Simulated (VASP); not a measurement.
# YIn (Pm-3m) in VASP: further runs

One crystal, YIn, is run at these levels: LDA, PBEsol+D3(BJ); tasks: single point.

All numbers are computed with VASP 6.6.1; they aren't measurements. Logs are shortened: lines on timing, memory, paths and dates and some standing lists are left out, and cuts for length are marked.

## 1. The structure

The structure is cubic, space group Pm-3m (No. 221). Conventional cell: a = 3.663 Å, b = 3.663 Å, c = 3.663 Å, α = 90.00°, β = 90.00°, γ = 90.00°. Around Y (site symmetry m-3m) lie 8 In at 3.17 Å. In (site symmetry m-3m) has 8 Y at 3.17 Å as nearest neighbours.

## 2. Single point, LDA

Contents of INCAR:

```
PREC = Accurate
ENCUT = 520
EDIFF = 1E-6
ISMEAR = -1
SIGMA = 0.1
LREAL = False
LASPH = True
NELM = 100
ALGO = Normal
ISIF = 2
LWAVE = False
LCHARG = False
NBANDS = 19
```

Contents of KPOINTS:

```
Automatic mesh
0
Gamma
  7 7 7
```

Contents of POSCAR:

```
YIn
1.0
    3.6625523693      0.0000000000      0.0000000000
    0.0000000000      3.6625523693      0.0000000000
    0.0000000000      0.0000000000      3.6625523693
Y In
1 1
Direct
    0.5000000000      0.5000000000      0.5000000000
    0.0000000000      0.0000000000      0.0000000000
```

Potentials or basis: VASP PAW LDA potentials, release 64 (Y_sv, In_d).

Command:

```bash
$ cat potpaw_LDA.64/Y_sv/POTCAR potpaw_LDA.64/In_d/POTCAR > POTCAR
$ mpirun -np 1 vasp_std > vasp.out
```

OUTCAR:

```text
PREC = Accurate
   ENCUT = 520
   EDIFF = 1E-6
   ISMEAR = -1
   LREAL = False
   LASPH = True
   NELM = 100
   ISIF = 2

 ion  position               nearest neighbor table
   1  0.500  0.500  0.500-   2 3.17   2 3.17   2 3.17   2 3.17   2 3.17   2 3.17   2 3.17   2 3.17

   2  0.000  0.000  0.000-   1 3.17   1 3.17   1 3.17   1 3.17   1 3.17   1 3.17   1 3.17   1 3.17

  LATTYP: Found a simple cubic cell.
 ALAT       =     3.6625523693

  Lattice vectors:

 A1 = (   3.6625523693,   0.0000000000,   0.0000000000)
 A2 = (   0.0000000000,   3.6625523693,   0.0000000000)
 A3 = (   0.0000000000,   0.0000000000,   3.6625523693)

Analysis of symmetry for initial positions (statically):
=====================================================================
 Subroutine PRICEL returns:
 Original cell was already a primitive cell.

 Routine SETGRP: Setting up the symmetry group for a
 simple cubic supercell.

 Subroutine GETGRP returns: Found 48 space group operations
 (whereof 48 operations were pure point group operations)
 out of a pool of 48 trial point group operations.

The static configuration has the point symmetry O_h .

Analysis of symmetry for dynamics (positions and initial velocities):
=====================================================================
 Subroutine PRICEL returns:
 Original cell was already a primitive cell.

 Routine SETGRP: Setting up the symmetry group for a
 simple cubic supercell.

 Subroutine GETGRP returns: Found 48 space group operations
 (whereof 48 operations were pure point group operations)
 out of a pool of 48 trial point group operations.

The dynamic configuration has the point symmetry O_h .

 Subroutine INISYM returns: Found 48 space group operations
 (whereof 48 operations are pure point group operations),
 and found     1 'primitive' translations

----------------------------------------------------------------------------------------

                                     Primitive cell

  volume of cell :      49.1305

  direct lattice vectors                    reciprocal lattice vectors
     3.662552369  0.000000000  0.000000000     0.273033639  0.000000000  0.000000000
     0.000000000  3.662552369  0.000000000     0.000000000  0.273033639  0.000000000
     0.000000000  0.000000000  3.662552369     0.000000000  0.000000000  0.273033639

  length of vectors
     3.662552369  3.662552369  3.662552369     0.273033639  0.273033639  0.273033639

  position of ions in fractional coordinates (direct lattice)
     0.500000000  0.500000000  0.500000000
     0.000000000  0.000000000  0.000000000

  ion indices of the primitive-cell ions
   primitive index   ion index
                 1           1
                 2           2

----------------------------------------------------------------------------------------

 KPOINTS: Automatic mesh

Automatic generation of k-mesh.
 Grid dimensions read from file:
 generate k-points for:    7    7    7

 Generating k-lattice:

  Cartesian coordinates                     Fractional coordinates (reciprocal lattice)
     0.039004806  0.000000000  0.000000000     0.142857143  0.000000000  0.000000000
     0.000000000  0.039004806  0.000000000     0.000000000  0.142857143  0.000000000
     0.000000000  0.000000000  0.039004806     0.000000000  0.000000000  0.142857143

  Length of vectors
     0.039004806  0.039004806  0.039004806

  Shift w.r.t. Gamma in fractional coordinates (k-lattice)
     0.000000000  0.000000000  0.000000000

 Subroutine IBZKPT returns following result:
 ===========================================

 Found     20 irreducible k-points:

 Following reciprocal coordinates:
            Coordinates               Weight
  0.000000  0.000000  0.000000      1.000000
  0.142857  0.000000  0.000000      6.000000
  0.285714  0.000000  0.000000      6.000000
  0.428571  0.000000  0.000000      6.000000
  0.142857  0.142857  0.000000     12.000000
  0.285714  0.142857  0.000000     24.000000
[... 12 lines left out ...]
  0.428571  0.428571  0.285714     24.000000
  0.428571  0.428571  0.428571      8.000000
   k-points           NKPTS =     20   k-points in BZ     NKDIM =     20   number of bands    NBANDS=     19
   number of dos      NEDOS =    301   number of ions     NIONS =      2
   total plane-waves  NPLWV =  21952
   dimension x,y,z NGX =    28 NGY =   28 NGZ =   28
   dimension x,y,z NGXF=    56 NGYF=   56 NGZF=   56
   ions per type =               1   1
   NGX,Y,Z   is equivalent  to a cutoff of  12.71, 12.71, 12.71 a.u.
   NGXF,Y,Z  is equivalent  to a cutoff of  25.42, 25.42, 25.42 a.u.
 SYSTEM =  unknown system
   PREC   = accura    normal or accurate (medium, high low for compatibility)
   ISTART =      0    job   : 0-new  1-cont  2-samecut
   ICHARG =      2    charge: 1-file 2-atom 10-const
   ISPIN  =      1    spin polarized calculation?
   LNONCOLLINEAR =      F non collinear calculations
   LSORBIT =      F    spin-orbit coupling
   LASPH  =      T    aspherical Exc in radial PAW
   ENCUT  =  520.0 eV  38.22 Ry    6.18 a.u.   6.81  6.81  6.81*2*pi/ulx,y,z
   NELM   =    100;   NELMIN=  2; NELMDL= -5     # of ELM steps
   EDIFF  = 0.1E-05   stopping-criterion for ELM
   LREAL  =      F    real-space projection
   EDIFFG = 0.1E-04   stopping-criterion for IOM
   NSW    =      0    number of steps for IOM
   IBRION =     -1    ionic relax: 0-MD 1-quasi-New 2-CG
   NFREE  =      0    steps in history (QN), initial steepest desc. (CG)
   ISIF   =      2    stress and relaxation
   ISYM   =      2    0-nonsym 1-usesym 2-fastsym
   POTIM  = 0.5000    time-step for ionic-motion
   TEBEG  =    0.0;   TEEND  =   0.0 temperature during run
   PSTRESS=    0.0 pullay stress
   NELECT =      24.0000    total number of electrons
   NUPDOWN=      -1.0000    fix difference up-down
   EMIN   =  10.00;   EMAX   =-10.00  energy-range for DOS
   EFERMI =   0.00;   METHOD = LEGACY
   ISMEAR =    -1;   SIGMA  =   0.10  broadening in eV -4-tet -1-fermi 0-gaus
   EFERMI_NEDOS =   21; number of points for ismear=-14 and -15
   IALGO  =     38    algorithm
   IMIX   =      4    mixing-type and parameters
     AMIX     =   0.40;   BMIX     =  1.00
     AMIX_MAG =   1.60;   BMIX_MAG =  1.00
  volume/ion in A,a.u.               =      24.57       165.77
  Fermi-wavevector in a.u.,A,eV,Ry     =   1.289322  2.436465 22.617662  1.662351
  Thomas-Fermi vector in A             =   2.421222
   LORBIT       =      0    0 simple, 1 ext, 2 COOP (PROOUT), +10 PAW based schemes
   GGA     = CA    functional components
   LHFCALC =     F    Hartree Fock is set to
   AEXX    =    0.0000 exact exchange contribution
   IVDW    =     0    specifies the selected vdW correction
   LEPSILON=     F    determine dielectric tensor
   LRPA    =     F    only Hartree local field effects (RPA)
 non-spin polarized calculation
  energy-cutoff  :      520.00
  volume of cell :       49.13
 maximum number of plane-waves:      1357
 NGX is ok and might be reduce to    28
   NGX = 13   NGY = 13   NGZ = 13

 number of electron      24.0000005 magnetization

 Free energy of the ion-electron system (eV)
  ---------------------------------------------------
  ext. energy  EPLUGINS =         0.00000000
  ---------------------------------------------------
  free energy    TOTEN  =       -11.36217977 eV

  energy without entropy =      -11.32989114  energy(sigma->0) =      -11.34603545

 E-fermi :   6.4459     XC(G=0): -10.8569

 val. band max:        6.4352118947   @ k =   0.4286   0.0000   0.0000
 cond. band min:       6.5504779255   @ k =   0.4286   0.4286   0.0000
 fundamental gap:      0.1152660308
 Fermi energy:         6.4458587004

 k-point     1 :       0.0000    0.0000    0.0000
  band No.  band energies     occupation
      1     -36.0763      2.00000
      2     -16.1229      2.00000
      3     -16.1229      2.00000
      4     -16.1229      2.00000
      5      -8.0530      2.00000
      6      -8.0530      2.00000
[... 11 lines left out ...]
     18      10.1351      0.00000
     19      13.8176      0.00000

 k-point     2 :       0.1429    0.0000    0.0000
  band No.  band energies     occupation
      1     -36.0728      2.00000
      2     -16.1807      2.00000
      3     -16.1193      2.00000
      4     -16.1193      2.00000
      5      -8.0492      2.00000
      6      -8.0207      2.00000
[... 11 lines left out ...]
     18      11.3871      0.00000
     19      14.7551      0.00000

 k-point     3 :       0.2857    0.0000    0.0000
  band No.  band energies     occupation
      1     -36.0648      2.00000
      2     -16.3077      2.00000
      3     -16.1111      2.00000
      4     -16.1111      2.00000
      5      -8.0408      2.00000
      6      -7.9477      2.00000
[... 11 lines left out ...]
     18      13.0093      0.00000
     19      14.2721      0.00000

 k-point     4 :       0.4286    0.0000    0.0000
  band No.  band energies     occupation
      1     -36.0584      2.00000
      2     -16.4067      2.00000
      3     -16.1046      2.00000
      4     -16.1046      2.00000
      5      -8.0340      2.00000
      6      -7.9541      2.00000
[... 11 lines left out ...]
     18      14.8221      0.00000
     19      14.8265      0.00000

 k-point     5 :       0.1429    0.1429    0.0000
  band No.  band energies     occupation
      1     -36.0693      2.00000
      2     -16.1814      2.00000
      3     -16.1702      2.00000
      4     -16.1152      2.00000
      5      -8.0322      2.00000
      6      -8.0028      2.00000
[... 11 lines left out ...]
     18      12.1847      0.00000
     19      15.4470      0.00000
[... 246 lines left out ...]
      2     -16.2675      2.00000
      3     -16.2601      2.00000
      4     -16.2601      2.00000
      5      -8.0057      2.00000
      6      -7.9751      2.00000
[... 11 lines left out ...]
     18      12.7413      0.00000
     19      14.0558      0.00000

 k-point    18 :       0.4286    0.2857    0.2857
  band No.  band energies     occupation
      1     -36.0366      2.00000
      2     -16.3533      2.00000
      3     -16.2522      2.00000
      4     -16.2506      2.00000
      5      -8.0222      2.00000
      6      -7.9807      2.00000
[... 11 lines left out ...]
     18      14.0063      0.00000
     19      14.0286      0.00000

 k-point    19 :       0.4286    0.4286    0.2857
  band No.  band energies     occupation
      1     -36.0306      2.00000
      2     -16.3417      2.00000
      3     -16.3408      2.00000
      4     -16.2419      2.00000
      5      -8.0192      2.00000
      6      -7.9884      2.00000
[... 11 lines left out ...]
     18      12.9981      0.00000
     19      14.6058      0.00000

 k-point    20 :       0.4286    0.4286    0.4286
  band No.  band energies     occupation
      1     -36.0246      2.00000
      2     -16.3326      2.00000
      3     -16.3326      2.00000
      4     -16.3322      2.00000
      5      -8.0003      2.00000
      6      -7.9876      2.00000
[... 11 lines left out ...]
     18      12.3338      0.00000
     19      14.4481      0.00000

------------------------ aborting loop because EDIFF is reached ----------------------------------------

  FORCE on cell =-STRESS in cart. coord.  units (eV):
  Direction    XX          YY          ZZ          XY          YZ          ZX
  --------------------------------------------------------------------------------------
  -------------------------------------------------------------------------------------
  Total        0.0129199      0.0129199      0.0129199     -0.0000000      0.0000000     -0.0000000
  in kB        0.4213251      0.4213251      0.4213251     -0.0000000      0.0000000     -0.0000000
  external PRESSURE =       0.4213251 kB  Pullay stress =       0.0000000 kB

 VOLUME and BASIS-vectors are now :
 -----------------------------------------------------------------------------
  energy-cutoff  :      520.00
  volume of cell :       49.13
      direct lattice vectors                 reciprocal lattice vectors
     3.662552369  0.000000000  0.000000000     0.273033639  0.000000000  0.000000000
     0.000000000  3.662552369  0.000000000     0.000000000  0.273033639  0.000000000
     0.000000000  0.000000000  3.662552369     0.000000000  0.000000000  0.273033639

 POSITION                                       TOTAL-FORCE (eV/Angst)
 -----------------------------------------------------------------------------------
      1.83128      1.83128      1.83128         0.000000      0.000000      0.000000
      0.00000      0.00000      0.00000         0.000000      0.000000      0.000000
 -----------------------------------------------------------------------------------
    total drift:                                0.000000      0.000000      0.000000

  FREE ENERGIE OF THE ION-ELECTRON SYSTEM (eV)
  ---------------------------------------------------
  free  energy   TOTEN  =       -11.3621797679 eV

  energy  without entropy=      -11.3298911397  energy(sigma->0) =      -11.34603545
```

It took 28 s on 1 thread of AMD EPYC 7R13, shared host; peak memory 0.13 GiB.

Results:

* Free energy: -11.3622 eV
* Pressure: 0.0 GPa
* Band gap on the k mesh: none (metal or under the smearing width)

Levels at points of the mesh, in eV from the Fermi level:
```
           k point  band 9  band 10  band 11  band 12  band 13  band 14  band 15  band 16
(0.00, 0.00, 0.00)  -14.38    -8.42    -0.41    -0.41     3.17     3.17     3.17     3.69
```

(Continued in part 2 of 2.)
